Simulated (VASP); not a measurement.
Set up this calculation in VASP 6.6.1, as the native input.

| Item | Value |
| --- | --- |
| Task | single point |
| Functional | PBE |
| Potentials or basis | VASP PAW PBE potentials, release 64 (Y_sv, C) |
| Cutoff | 520 eV |
| k mesh | 9 × 9 × 1 |
| Occupations | gaussian, width 0.1 eV |
| Spin | no spin polarisation |
| Dipole correction | yes |
| Further INCAR settings | ALGO = Fast; EDIFF = 1e-07; NBANDS = 35 |

The structure of Y2C lies in POSCAR:

```
Y2C
1.0
    3.6071298938      0.0000000000      0.0000000000
   -1.8035649469      3.1238661228      0.0000000000
    0.0000000000      0.0000000000     25.8319846323
Y C
4 2
Direct
    0.0000000000      0.0000000000      0.3290494370
    0.3333333333      0.6666666667      0.4332854350
    0.6666666667      0.3333333333      0.5634249998
    0.0000000000      0.0000000000      0.6667912654
    0.6666666667      0.3333333333      0.3811674360
    0.3333333333      0.6666666667      0.6196337996
```

The cell isn't the ideal one: clean slab, lower half held.

These files were run (other wordings do the same):

INCAR

```
  PREC = Accurate
  ENCUT = 520
  EDIFF = 1E-7
  ISMEAR = 0
  SIGMA = 0.1
  LREAL = F
  LASPH = T
  NELM = 100
  ALGO = Fast
  ISIF = 2
  LWAVE = F
  LCHARG = F
  LDIPOL = T
  IDIPOL = 3
  DIPOL = 0.5 0.5 0.499
  GGA = PE
  NBANDS = 35
```

KPOINTS

```
regular mesh
0
Gamma
  9 9 1
```

Potentials or basis: VASP PAW PBE potentials, release 64 (Y_sv, C).

Run with:

```sh
$ cat potpaw_PBE.64/Y_sv/POTCAR potpaw_PBE.64/C/POTCAR > POTCAR
$ mpirun -np 1 vasp_std > vasp.out
```

It gave:

```
Largest force          : 0.493 eV/Å
Band gap on the k mesh : none (metal or under the smearing width)
```

Wall time 5 min on 1 thread of Intel(R) Xeon(R) 6975P-C (Granite Rapids), on a shared host, peak memory 0.43 GiB.
